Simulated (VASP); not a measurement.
# G0W0 gap of TiO2 (Rutile) against strain

How does the quasiparticle gap of TiO2 (Rutile) follow strain, and does the starting functional get the slope right? The cell is of the rutile type, one of the forms listed for this formula. The start is a cell from a database of measured crystal structures.

Calculated with VASP 6.6.1; PBE, no spin polarisation; plane waves and PAW (Ti_sv, O), in the first sound run; inputs show where later runs differ.

## Step 1: Starting point

Symmetry: P4_2/mnm, No. 136, tetragonal system. The conventional cell has a = 4.592 Å, b = 4.592 Å, c = 2.957 Å, α = 90.00°, β = 90.00°, γ = 90.00°. Nearest to Ti lie 6 O at 1.95 to 1.98 Å. O has 3 Ti at 1.95 to 1.98 Å nearest. Farther neighbours and most contacts between anions are not listed.

## Step 2: Relaxation

The atoms are relaxed first inside the given cell, which is kept (ISIF = 2), since band edges depend on the positions.

INCAR reads:

```
SYSTEM = TiO2
PREC = Accurate
ENCUT = 520
EDIFF = 1E-06
NELM = 100
ISMEAR = 0
SIGMA = 0.05
LREAL = .FALSE.
ALGO = Normal
GGA = PE
NBANDS = 30
LASPH = .TRUE.
LWAVE = .FALSE.
LCHARG = .FALSE.
KPAR = 8
IBRION = 2
NSW = 60
ISIF = 2
EDIFFG = -0.01
```

POSCAR reads:

```
TiO2
1.0
    4.5922000000      0.0000000000      0.0000000000
    0.0000000000      4.5922000000      0.0000000000
    0.0000000000      0.0000000000      2.9574000000
Ti O
2 4
Direct
    0.5000000000      0.5000000000      0.5000000000
    0.0000000000      0.0000000000      0.0000000000
    0.8049600000      0.1950400000      0.5000000000
    0.6950400000      0.6950400000      0.0000000000
    0.1950400000      0.8049600000      0.5000000000
    0.3049600000      0.3049600000      0.0000000000
```

KPOINTS reads:

```
Automatic mesh
0
Gamma
5 5 7
0 0 0
```

Potentials, in the order of the species: Ti_sv and O (PBE family, release 64).

Started as:

```bash
$ mpirun -np 8 vasp_std
```

Output:

```text
[banner, memory and clock lines left out]
running    8 mpi-ranks, on    1 nodes
 distrk:  each k-point on    1 cores,    8 groups
 distr:  one band on    1 cores,    1 groups

 POSCAR found type information on POSCAR TiO
 POSCAR found :  2 types and       6 ions
|                                                                             |
|           W    W    AA    RRRRR   N    N  II  N    N   GGGG   !!!           |
|           W    W   A  A   R    R  NN   N  II  NN   N  G    G  !!!           |
|           W    W  A    A  R    R  N N  N  II  N N  N  G       !!!           |
|           W WW W  AAAAAA  RRRRR   N  N N  II  N  N N  G  GGG   !            |
|           WW  WW  A    A  R   R   N   NN  II  N   NN  G    G                |
|           W    W  A    A  R    R  N    N  II  N    N   GGGG   !!!           |
|                                                                             |
|     For optimal performance we recommend to set                             |
|       NCORE = 2 up to number-of-cores-per-socket                            |
|     NCORE specifies how many cores store one orbital (NPAR=cpu/NCORE).      |
|     This setting can greatly improve the performance of VASP for DFT.       |
|     The default, NCORE=1 might be grossly inefficient on modern             |
|     multi-core architectures or massively parallel machines. Do your        |
|     Unfortunately you need to use the default for GW and RPA                |
|     calculations (for HF NCORE is supported but not extensively tested      |
|     yet).                                                                   |
|                                                                             |

 LDA part: xc-table for (Slater+PW92), standard interpolation
 POSCAR, INCAR and KPOINTS ok, starting setup
 FFT: planning ... GRIDC
 FFT: planning ... GRID_SOFT
 FFT: planning ... GRID
 WAVECAR not read
 entering main loop
       N       E                     dE             d eps       ncg     rms          rms(c)
DAV:   1     0.666298505111E+03    0.66630E+03   -0.24734E+04  1440   0.188E+03
DAV:   2     0.387703566528E+02   -0.62753E+03   -0.59199E+03  1580   0.553E+02
DAV:   3    -0.662352620727E+02   -0.10501E+03   -0.10270E+03  2186   0.206E+02
DAV:   4    -0.709274274778E+02   -0.46922E+01   -0.46872E+01  2012   0.440E+01
DAV:   5    -0.711181928410E+02   -0.19077E+00   -0.19074E+00  1958   0.710E+00    0.315E+01
DAV:   6    -0.541115458991E+02    0.17007E+02   -0.10261E+02  1782   0.975E+01    0.116E+01
DAV:   7    -0.538523054921E+02    0.25924E+00   -0.15104E+01  1722   0.325E+01    0.823E+00
DAV:   8    -0.537260480371E+02    0.12626E+00   -0.31047E+00  1698   0.173E+01    0.363E+00
DAV:   9    -0.536362369615E+02    0.89811E-01   -0.72596E-01  1780   0.762E+00    0.106E+00
DAV:  10    -0.536459498876E+02   -0.97129E-02   -0.74533E-02  1846   0.213E+00    0.516E-01
DAV:  11    -0.536419859189E+02    0.39640E-02   -0.20319E-02  1804   0.109E+00    0.662E-02
DAV:  12    -0.536420683813E+02   -0.82462E-04   -0.17442E-03  1694   0.460E-01    0.874E-02
DAV:  13    -0.536419812174E+02    0.87164E-04   -0.33424E-04  1714   0.189E-01    0.102E-02
DAV:  14    -0.536419876537E+02   -0.64363E-05   -0.43345E-05  2236   0.550E-02    0.171E-02
DAV:  15    -0.536419854557E+02    0.21980E-05   -0.16703E-05  1894   0.424E-02    0.154E-03
DAV:  16    -0.536419854667E+02   -0.10995E-07   -0.53025E-07   792   0.860E-03
   1 F= -.53641985E+02 E0= -.53641985E+02  d E =-.536420E+02
 curvature:   0.00 expect dE= 0.000E+00 dE for cont linesearch  0.000E+00
 trial: gam= 0.00000 g(F)=  0.305E-02 g(S)=  0.000E+00 ort = 0.000E+00 (trialstep = 0.100E+01)
 search vector abs. value=  0.305E-02
 bond charge predicted
       N       E                     dE             d eps       ncg     rms          rms(c)
DAV:   1    -0.536425149722E+02   -0.52952E-03   -0.83955E-01  1488   0.533E+00    0.140E-01
DAV:   2    -0.536436674821E+02   -0.11525E-02   -0.14029E-02  1586   0.826E-01    0.124E-01
DAV:   3    -0.536435393063E+02    0.12818E-03   -0.44808E-04  2092   0.135E-01    0.733E-02
DAV:   4    -0.536434823833E+02    0.56923E-04   -0.25462E-04  1586   0.127E-01    0.105E-02
DAV:   5    -0.536434855245E+02   -0.31412E-05   -0.48172E-05  1566   0.516E-02    0.832E-03
DAV:   6    -0.536434852500E+02    0.27450E-06   -0.14084E-06   870   0.107E-02
   2 F= -.53643485E+02 E0= -.53643485E+02  d E =-.149978E-02
 trial-energy change:   -0.001500  1 .order   -0.001500   -0.003054    0.000055
 step:   0.9824(harm=  0.9824)  dis= 0.00422  next Energy=   -53.643486 (dE=-0.150E-02)
 reached required accuracy - stopping structural energy minimisation
```

It took 9.6 s on 8 MPI ranks of Intel Xeon 6975P-C (Granite Rapids), shared host; peak memory 1.6 GiB; 59 s of CPU time.

Lines that name or quote the potential files are left out of all logs, and their timing lines are given in words.

Parts of OUTCAR (step 2):

```text
ion  position               nearest neighbor table
   1  0.500  0.500  0.500-   4 1.95   6 1.95   4 1.95   6 1.95   5 1.98   3 1.98
   2  0.000  0.000  0.000-   3 1.95   5 1.95   3 1.95   5 1.95   4 1.98   6 1.98
   3  0.805  0.195  0.500-   2 1.95   2 1.95   1 1.98
   4  0.695  0.695  0.000-   1 1.95   1 1.95   2 1.98
   5  0.195  0.805  0.500-   2 1.95   2 1.95   1 1.98
   6  0.305  0.305  0.000-   1 1.95   1 1.95   2 1.98

  LATTYP: Found a simple tetragonal cell.
 ALAT       =     4.5922000000
 C/A-ratio  =     0.6440050520

 Subroutine GETGRP returns: Found 16 space group operations
 (whereof  8 operations were pure point group operations)

The static configuration has the point symmetry D_2h.
 The point group associated with its full space group is D_4h.

 Found     24 irreducible k-points:

   k-points           NKPTS =     24   k-points in BZ     NKDIM =     24   number of bands    NBANDS=     30

   dimension x,y,z NGX =    36 NGY =   36 NGZ =   24
   dimension x,y,z NGXF=    72 NGYF=   72 NGZF=   48

   ENCUT  =  520.0 eV  38.22 Ry    6.18 a.u.   8.54  8.54  5.50*2*pi/ulx,y,z

   NELECT =      48.0000    total number of electrons

 k-points in reciprocal lattice and weights: Automatic mesh
   0.00000000  0.00000000  0.00000000       0.006
   0.20000000  0.00000000  0.00000000       0.023
   0.40000000  0.00000000  0.00000000       0.023
   0.20000000  0.20000000  0.00000000       0.023
   0.40000000  0.20000000  0.00000000       0.046
   0.40000000  0.40000000  0.00000000       0.023
   0.00000000  0.00000000  0.14285714       0.011
   0.20000000  0.00000000  0.14285714       0.046
   0.40000000  0.00000000  0.14285714       0.046
[...]
0.40000000  0.20000000  0.42857143       0.091
   0.40000000  0.40000000  0.42857143       0.046

 average (electrostatic) potential at core
       1 -76.1973       2 -76.1973       3 -69.2865       4 -69.2865       5 -69.2865
       6 -69.2865

 E-fermi :   5.1666

 k-point     1 :       0.0000    0.0000    0.0000
  band No.  band energies     occupation
    ...
     20       2.8746      2.00000
     21       4.1602      2.00000
     22       4.4140      2.00000
     23       4.4140      2.00000
     24       4.8785      2.00000
     25       6.7136      0.00000
     26       6.9982      0.00000
     27       7.2454      0.00000
     28       7.3494      0.00000
     29       7.3494      0.00000
    ...

 k-point     2 :       0.2000    0.0000    0.0000
  band No.  band energies     occupation
    ...
     20       2.8962      2.00000
     21       3.7375      2.00000
     22       3.9111      2.00000
     23       4.1281      2.00000
     24       4.7287      2.00000
     25       6.9206      0.00000
     26       7.2502      0.00000
     27       7.5056      0.00000
     28       7.5248      0.00000
     29       7.5634      0.00000
    ...

 k-point     3 :       0.4000    0.0000    0.0000
  band No.  band energies     occupation
    ...
     20       2.3921      2.00000
     21       3.0490      2.00000
     22       3.4266      2.00000
     23       3.9988      2.00000
     24       4.3286      2.00000
     25       7.2636      0.00000
     26       7.4267      0.00000
     27       7.8043      0.00000
     28       7.8610      0.00000
     29       8.1003      0.00000
    ...

  Total        2.3232518      2.3232518      2.0962680     -0.0000000      0.0000000      0.0000000
  in kB       59.6836279     59.6836279     53.8524824     -0.0000000      0.0000000      0.0000000
  external PRESSURE =      57.7399127 kB  Pullay stress =       0.0000000 kB

  energy-cutoff  :      520.00
  volume of cell :       62.37
      direct lattice vectors                 reciprocal lattice vectors
     4.592200000  0.000000000  0.000000000     0.217760550  0.000000000  0.000000000
     0.000000000  4.592200000  0.000000000     0.000000000  0.217760550  0.000000000
     0.000000000  0.000000000  2.957400000     0.000000000  0.000000000  0.338134848

 POSITION                                       TOTAL-FORCE (eV/Angst)
 -----------------------------------------------------------------------------------
      2.29610      2.29610      1.47870         0.000000     -0.000000      0.000000
      0.00000      0.00000      0.00000         0.000000     -0.000000      0.000000
      3.69225      0.89995      1.47870         0.001595     -0.001595      0.000000
      3.19605      3.19605      0.00000        -0.001595     -0.001595      0.000000
      0.89995      3.69225      1.47870        -0.001595      0.001595      0.000000
      1.39615      1.39615      2.95740         0.001595      0.001595     -0.000000
 -----------------------------------------------------------------------------------
    total drift:                                0.000000      0.000000      0.000000

  FREE ENERGIE OF THE ION-ELECTRON SYSTEM (eV)
  ---------------------------------------------------
  free  energy   TOTEN  =       -53.6434852500 eV

  energy  without entropy=      -53.6434852500  energy(sigma->0) =      -53.64348525

 reached required accuracy - stopping structural energy minimisation

[... 3 further parts left out ...]
```

The run keeps the 16 symmetry operations of its start, so it cannot find a distortion of lower symmetry.

The steps of the relaxation:

```tsv
step	energy less that of the first step (eV)	largest force (eV/Å)
1	0.0000	0.1258
2	-0.0015	0.0023
```

Final coordinates:

```xyz
6
Lattice="4.5922 0.0000 0.0000 0.0000 4.5922 0.0000 0.0000 0.0000 2.9574" Properties=species:S:1:pos:R:3 pbc="T T T"
Ti    2.2961    2.2961    1.4787
Ti    0.0000    0.0000    0.0000
O     3.6922    0.9000    1.4787
O     3.1961    3.1961    0.0000
O     0.9000    3.6922    1.4787
O     1.3961    1.3961    0.0000
```

Numbers from this step:

```yaml
free_energy_toten: -53.6435 eV
fermi_energy: 5.167 eV
pressure: 5.774 GPa
```

At PBE, with these data sets, the largest force is down to 0.0023 eV/Å.

(Part 1 of 5 ends here.)

[Lines on the potential files, build, host, timing and source positions are cut from VASP's logs without a mark.]

[Logs are printed without paths, hosts, clocks, repeated set-up lines and the standing remarks that a program may print on its own settings, such as how far it seeks lower states.]

[Hosts, paths, dates, database ids (printed as entryN), source tags and the programs' standing remarks are cut or masked in the printed files.]

[Pressures printed for these runs are not shown converged in the cutoff: they can be off by several GPa and have the wrong sign.]

[In band tables of VASP the shares of atoms and orbitals are scaled to a sum of 1 inside the atoms' spheres.]
